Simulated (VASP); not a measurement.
# SrAs2Pt2 (P4/nmm) in VASP: single point with PBEsol

Aim: the single point of SrAs2Pt2 with PBEsol.

Everything below comes from runs of VASP 6.6.1. Logs are shortened: lines on timing, memory, paths and dates and some standing lists are left out, and cuts for length are marked.

**1. The crystal as given**

It takes space group P4/nmm (No. 129, tetragonal). Conventional cell: a = 4.543 Å, b = 4.543 Å, c = 9.994 Å, α = 90.00°, β = 90.00°, γ = 90.00°. Around Sr (site symmetry 4mm) lie 9 As at 3.36 to 3.80 Å and 9 Pt at 3.39 to 3.66 Å. As (site symmetry 4mm) has 5 Pt at 2.53 to 2.61 Å as nearest neighbours. As (site symmetry -4m2) is surrounded by 4 Pt at 2.56 Å. Around Pt (site symmetry -4m2) lie 4 As at 2.61 Å. Pt (site symmetry 4mm) has 5 As at 2.53 to 2.56 Å as nearest neighbours.

The cell is a database's computed one.

**2. Single point, PBEsol**

Input file INCAR:

```
SYSTEM = SrAs2Pt2
PREC = Accurate ; ENCUT = 520
EDIFF = 1E-6 ; ISMEAR = 0
SIGMA = 0.1 ; LREAL = .False.
LASPH = .True. ; NELM = 80
ALGO = Fast ; ISIF = 2
LWAVE = .False. ; LCHARG = .False.
GGA = PS ; NBANDS = 51
```

Input file KPOINTS:

```
Automatic mesh
0
Gamma
  4 4 2
  0 0 0
```

Input file POSCAR:

```
SrAs2Pt2
1.0
    4.5432210000      0.0000000000      0.0000000000
    0.0000000000      4.5432210000      0.0000000000
    0.0000000000      0.0000000000      9.9944350000
Sr As Pt
2 4 4
Direct
    0.0000000000      0.5000000000      0.2518790000
    0.5000000000      0.0000000000      0.7481210000
    0.0000000000      0.5000000000      0.8715350000
    0.5000000000      0.0000000000      0.1284650000
    0.5000000000      0.5000000000      0.5000000000
    0.0000000000      0.0000000000      0.5000000000
    0.5000000000      0.5000000000      0.0000000000
    0.0000000000      0.0000000000      0.0000000000
    0.0000000000      0.5000000000      0.6184110000
    0.5000000000      0.0000000000      0.3815890000
```

Potentials or basis: VASP PAW PBE potentials, release 64 (Sr_sv, As, Pt).

The run is started by

```bash
cat potpaw_PBE.64/Sr_sv/POTCAR potpaw_PBE.64/As/POTCAR potpaw_PBE.64/Pt/POTCAR > POTCAR
mpirun -np 1 vasp_std > vasp.out
```

OUTCAR:

```text
SYSTEM = SrAs2Pt2
   PREC = Accurate
   ENCUT = 520
   EDIFF = 1E-6
   ISMEAR = 0
   LREAL = .False.
   LASPH = .True.
   NELM = 80
   ISIF = 2
   GGA = PS

 ion  position               nearest neighbor table
   1  0.000  0.500  0.252-   5 3.36   6 3.36   6 3.36   5 3.36   7 3.39   8 3.39   8 3.39   7 3.39
                             4 3.44   4 3.44   4 3.44   4 3.44  10 3.46  10 3.46  10 3.46  10 3.46
   2  0.500  0.000  0.748-   5 3.36   6 3.36   5 3.36   6 3.36   7 3.39   7 3.39   8 3.39   8 3.39
                             3 3.44   3 3.44   3 3.44   3 3.44   9 3.46   9 3.46   9 3.46   9 3.46
   3  0.000  0.500  0.872-   9 2.53   8 2.61   7 2.61   8 2.61   7 2.61   2 3.44   2 3.44   2 3.44
                             2 3.44   1 3.80
   4  0.500  0.000  0.128-  10 2.53   8 2.61   7 2.61   7 2.61   8 2.61   1 3.44   1 3.44   1 3.44
                             1 3.44   2 3.80
   5  0.500  0.500  0.500-   9 2.56  10 2.56  10 2.56   9 2.56   2 3.36   1 3.36   1 3.36   2 3.36

   6  0.000  0.000  0.500-   9 2.56  10 2.56   9 2.56  10 2.56   1 3.36   1 3.36   2 3.36   2 3.36

   7  0.500  0.500  0.000-   3 2.61   4 2.61   4 2.61   3 2.61   8 3.21   8 3.21   8 3.21   8 3.21
                             1 3.39   2 3.39   2 3.39   1 3.39
   8  0.000  0.000  0.000-   3 2.61   4 2.61   3 2.61   4 2.61   7 3.21   7 3.21   7 3.21   7 3.21
                             2 3.39   1 3.39   2 3.39   1 3.39
   9  0.000  0.500  0.618-   3 2.53   5 2.56   6 2.56   6 2.56   5 2.56   2 3.46   2 3.46   2 3.46
                             2 3.46   1 3.66
  10  0.500  0.000  0.382-   4 2.53   5 2.56   6 2.56   5 2.56   6 2.56   1 3.46   1 3.46   1 3.46
                             1 3.46   2 3.66

  LATTYP: Found a simple tetragonal cell.
 ALAT       =     4.5432210000
 C/A-ratio  =     2.1998566656

  Lattice vectors:

 A1 = (   4.5432210000,   0.0000000000,   0.0000000000)
 A2 = (   0.0000000000,   4.5432210000,   0.0000000000)
 A3 = (   0.0000000000,   0.0000000000,   9.9944350000)

Analysis of symmetry for initial positions (statically):
=====================================================================
 Subroutine PRICEL returns:
 Original cell was already a primitive cell.

 Routine SETGRP: Setting up the symmetry group for a
 simple tetragonal supercell.

 Subroutine GETGRP returns: Found 16 space group operations
 (whereof  8 operations were pure point group operations)
 out of a pool of 16 trial point group operations.

The static configuration has the point symmetry D_2d.
 The point group associated with its full space group is D_4h.

Analysis of symmetry for dynamics (positions and initial velocities):
=====================================================================
 Subroutine PRICEL returns:
 Original cell was already a primitive cell.

 Routine SETGRP: Setting up the symmetry group for a
 simple tetragonal supercell.

 Subroutine GETGRP returns: Found 16 space group operations
 (whereof  8 operations were pure point group operations)
 out of a pool of 16 trial point group operations.

The dynamic configuration has the point symmetry D_2d.
 The point group associated with its full space group is D_4h.

 Subroutine INISYM returns: Found 16 space group operations
 (whereof  8 operations are pure point group operations),
 and found     1 'primitive' translations

----------------------------------------------------------------------------------------

                                     Primitive cell

  volume of cell :     206.2937

  direct lattice vectors                    reciprocal lattice vectors
     4.543221000  0.000000000  0.000000000     0.220108157  0.000000000  0.000000000
     0.000000000  4.543221000  0.000000000     0.000000000  0.220108157  0.000000000
     0.000000000  0.000000000  9.994435000     0.000000000  0.000000000  0.100055681

  length of vectors
     4.543221000  4.543221000  9.994435000     0.220108157  0.220108157  0.100055681

  position of ions in fractional coordinates (direct lattice)
     0.000000000  0.500000000  0.251879000
     0.500000000  0.000000000  0.748121000
     0.000000000  0.500000000  0.871535000
     0.500000000  0.000000000  0.128465000
     0.500000000  0.500000000  0.500000000
     0.000000000  0.000000000  0.500000000
     0.500000000  0.500000000  0.000000000
     0.000000000  0.000000000  0.000000000
     0.000000000  0.500000000  0.618411000
     0.500000000  0.000000000  0.381589000

  ion indices of the primitive-cell ions
   primitive index   ion index
                 1           1
                 2           2
                 3           3
[... 24 lines left out ...]
     0.055027039  0.055027039  0.050027840

  Shift w.r.t. Gamma in fractional coordinates (k-lattice)
     0.000000000  0.000000000  0.000000000

 Subroutine IBZKPT returns following result:
 ===========================================

 Found     12 irreducible k-points:

 Following reciprocal coordinates:
            Coordinates               Weight
  0.000000  0.000000  0.000000      1.000000
  0.250000  0.000000  0.000000      4.000000
  0.500000  0.000000  0.000000      2.000000
  0.250000  0.250000  0.000000      4.000000
  0.500000  0.250000  0.000000      4.000000
  0.500000  0.500000  0.000000      1.000000
  0.000000  0.000000  0.500000      1.000000
  0.250000  0.000000  0.500000      4.000000
  0.500000  0.000000  0.500000      2.000000
  0.250000  0.250000  0.500000      4.000000
  0.500000  0.250000  0.500000      4.000000
  0.500000  0.500000  0.500000      1.000000
   k-points           NKPTS =     12   k-points in BZ     NKDIM =     12   number of bands    NBANDS=     51
   number of dos      NEDOS =    301   number of ions     NIONS =     10
   total plane-waves  NPLWV = 103680
   dimension x,y,z NGX =    36 NGY =   36 NGZ =   80
   dimension x,y,z NGXF=    72 NGYF=   72 NGZF=  160
   ions per type =               2   4   4
   NGX,Y,Z   is equivalent  to a cutoff of  13.17, 13.17, 13.31 a.u.
   NGXF,Y,Z  is equivalent  to a cutoff of  26.35, 26.35, 26.61 a.u.
 SYSTEM =  SrAs2Pt2
   PREC   = accura    normal or accurate (medium, high low for compatibility)
   ISTART =      0    job   : 0-new  1-cont  2-samecut
   ICHARG =      2    charge: 1-file 2-atom 10-const
   ISPIN  =      1    spin polarized calculation?
   LNONCOLLINEAR =      F non collinear calculations
   LSORBIT =      F    spin-orbit coupling
   LASPH  =      T    aspherical Exc in radial PAW
   ENCUT  =  520.0 eV  38.22 Ry    6.18 a.u.   8.45  8.45 18.58*2*pi/ulx,y,z
   NELM   =     80;   NELMIN=  2; NELMDL= -5     # of ELM steps
   EDIFF  = 0.1E-05   stopping-criterion for ELM
   LREAL  =      F    real-space projection
   EDIFFG = 0.1E-04   stopping-criterion for IOM
   NSW    =      0    number of steps for IOM
   IBRION =     -1    ionic relax: 0-MD 1-quasi-New 2-CG
   NFREE  =      0    steps in history (QN), initial steepest desc. (CG)
   ISIF   =      2    stress and relaxation
   ISYM   =      2    0-nonsym 1-usesym 2-fastsym
   POTIM  = 0.5000    time-step for ionic-motion
   TEBEG  =    0.0;   TEEND  =   0.0 temperature during run
   PSTRESS=    0.0 pullay stress
   NELECT =      80.0000    total number of electrons
   NUPDOWN=      -1.0000    fix difference up-down
   EMIN   =  10.00;   EMAX   =-10.00  energy-range for DOS
   EFERMI =   0.00;   METHOD = LEGACY
   ISMEAR =     0;   SIGMA  =   0.10  broadening in eV -4-tet -1-fermi 0-gaus
   EFERMI_NEDOS =   21; number of points for ismear=-14 and -15
   IALGO  =     68    algorithm
   IMIX   =      4    mixing-type and parameters
     AMIX     =   0.40;   BMIX     =  1.00
     AMIX_MAG =   1.60;   BMIX_MAG =  1.00
  volume/ion in A,a.u.               =      20.63       139.21
  Fermi-wavevector in a.u.,A,eV,Ry     =   1.193831  2.256013 19.391463  1.425232
  Thomas-Fermi vector in A             =   2.329836
   LORBIT       =      0    0 simple, 1 ext, 2 COOP (PROOUT), +10 PAW based schemes
   GGA     = PS    functional components
   LHFCALC =     F    Hartree Fock is set to
   AEXX    =    0.0000 exact exchange contribution
   IVDW    =     0    specifies the selected vdW correction
   LEPSILON=     F    determine dielectric tensor
   LRPA    =     F    only Hartree local field effects (RPA)
 non-spin polarized calculation
 RMM-DIIS sequential band-by-band and
 Gauss-broadening in eV      SIGMA  =   0.10
  energy-cutoff  :      520.00
  volume of cell :      206.29
 maximum number of plane-waves:      5577
 NGX is ok and might be reduce to    36
   NGX = 17   NGY = 17   NGZ = 37

 number of electron      80.0000015 magnetization

 Free energy of the ion-electron system (eV)
  ---------------------------------------------------
  ext. energy  EPLUGINS =         0.00000000
  ---------------------------------------------------
  free energy    TOTEN  =       -59.68388481 eV

  energy without entropy =      -59.65754081  energy(sigma->0) =      -59.67071281

 E-fermi :   6.3551     XC(G=0): -10.9897

 val. band max:        6.3399567842   @ k =   0.2500   0.2500   0.5000
 cond. band min:       6.4141391764   @ k =   0.2500   0.0000   0.0000
 fundamental gap:      0.0741823922
 Fermi energy:         6.3550730311

 k-point     1 :       0.0000    0.0000    0.0000
  band No.  band energies     occupation
      1     -28.6624      2.00000
      2     -28.6618      2.00000
      3     -10.8497      2.00000
      4     -10.7755      2.00000
      5     -10.7180      2.00000
      6     -10.7180      2.00000
[... 637 lines left out ...]
     50      11.3182      0.00000
     51      11.4030      0.00000

------------------------ aborting loop because EDIFF is reached ----------------------------------------

  FORCE on cell =-STRESS in cart. coord.  units (eV):
  Direction    XX          YY          ZZ          XY          YZ          ZX
  --------------------------------------------------------------------------------------
  -------------------------------------------------------------------------------------
  Total       -6.9358309     -6.9358309     -6.5317797      0.0000000      0.0000000      0.0000000
  in kB      -53.8670393    -53.8670393    -50.7289806      0.0000000      0.0000000      0.0000000
  external PRESSURE =     -52.8210198 kB  Pullay stress =       0.0000000 kB

 VOLUME and BASIS-vectors are now :
 -----------------------------------------------------------------------------
  energy-cutoff  :      520.00
  volume of cell :      206.29
      direct lattice vectors                 reciprocal lattice vectors
     4.543221000  0.000000000  0.000000000     0.220108157  0.000000000  0.000000000
     0.000000000  4.543221000  0.000000000     0.000000000  0.220108157  0.000000000
     0.000000000  0.000000000  9.994435000     0.000000000  0.000000000  0.100055681

 POSITION                                       TOTAL-FORCE (eV/Angst)
 -----------------------------------------------------------------------------------
      0.00000      2.27161      2.51739         0.000000     -0.000000      0.003879
      2.27161      0.00000      7.47705        -0.000000     -0.000000     -0.003879
      0.00000      2.27161      8.71050         0.000000      0.000000      0.329787
      2.27161      0.00000      1.28394         0.000000     -0.000000     -0.329787
      2.27161      2.27161      4.99722         0.000000      0.000000     -0.000000
      0.00000      0.00000      4.99722         0.000000     -0.000000     -0.000000
      2.27161      2.27161      0.00000         0.000000     -0.000000     -0.000000
      0.00000      0.00000      0.00000        -0.000000     -0.000000     -0.000000
      0.00000      2.27161      6.18067         0.000000     -0.000000     -0.137711
      2.27161      0.00000      3.81377         0.000000     -0.000000      0.137711
 -----------------------------------------------------------------------------------
    total drift:                                0.000000      0.000000      0.000000

  FREE ENERGIE OF THE ION-ELECTRON SYSTEM (eV)
  ---------------------------------------------------
  free  energy   TOTEN  =       -59.6838848052 eV

  energy  without entropy=      -59.6575408083  energy(sigma->0) =      -59.67071281
```

Wall time 3.1 min (1 thread of Intel Xeon Platinum 8488C (Sapphire Rapids), shared host); peak memory 0.38 GiB.

Results:

```yaml
Free_energy: -59.6839 eV
Pressure: -5.3 GPa
Largest_force: 0.330 eV/Å
Band_gap_on_the_k_mesh: none (metal or under the smearing width)
```

Forces on the atoms (eV/Å):
```
Sr   0.000  0.000  0.004
Sr   0.000  0.000 -0.004
As   0.000  0.000  0.330
As   0.000  0.000 -0.330
As   0.000  0.000  0.000
As   0.000  0.000  0.000
Pt   0.000  0.000  0.000
Pt   0.000  0.000  0.000
Pt   0.000  0.000 -0.138
Pt   0.000  0.000  0.138
```

Stress tensor (GPa, compression positive):
```
-5.39  0.00  0.00
 0.00 -5.39  0.00
 0.00  0.00 -5.07
```

Levels at points of the mesh, in eV from the Fermi level:
| k point | band 35 | band 36 | band 37 | band 38 | band 39 | band 40 | band 41 | band 42 | band 43 | band 44 |
| --- | --- | --- | --- | --- | --- | --- | --- | --- | --- | --- |
| (0.00, 0.00, 0.00) | -1.26 | -0.97 | -0.97 | -0.97 | 0.57 | 0.93 | 0.93 | 1.11 | 1.28 | 1.76 |
| (0.50, 0.00, 0.00) | -1.50 | -1.50 | -0.60 | -0.60 | 0.06 | 0.06 | 0.62 | 0.62 | 1.16 | 1.16 |
| (0.50, 0.50, 0.00) | -2.32 | -2.32 | -1.87 | -1.87 | -1.18 | -1.18 | -0.77 | -0.77 | 3.45 | 3.45 |
| (0.00, 0.00, 0.50) | -1.36 | -1.30 | -0.97 | -0.61 | -0.40 | 1.04 | 1.64 | 1.64 | 1.65 | 1.65 |
| (0.50, 0.00, 0.50) | -1.76 | -1.76 | -0.65 | -0.65 | -0.06 | -0.06 | 1.26 | 1.26 | 1.34 | 1.34 |
| (0.50, 0.50, 0.50) | -2.32 | -2.32 | -1.79 | -1.79 | -1.07 | -1.07 | -0.78 | -0.78 | 2.85 | 2.85 |

Caveat: the PAW data sets were made with another functional, which shifts forces and pressure a little. The run has no spin-orbit coupling, so splittings on Pt are missing.
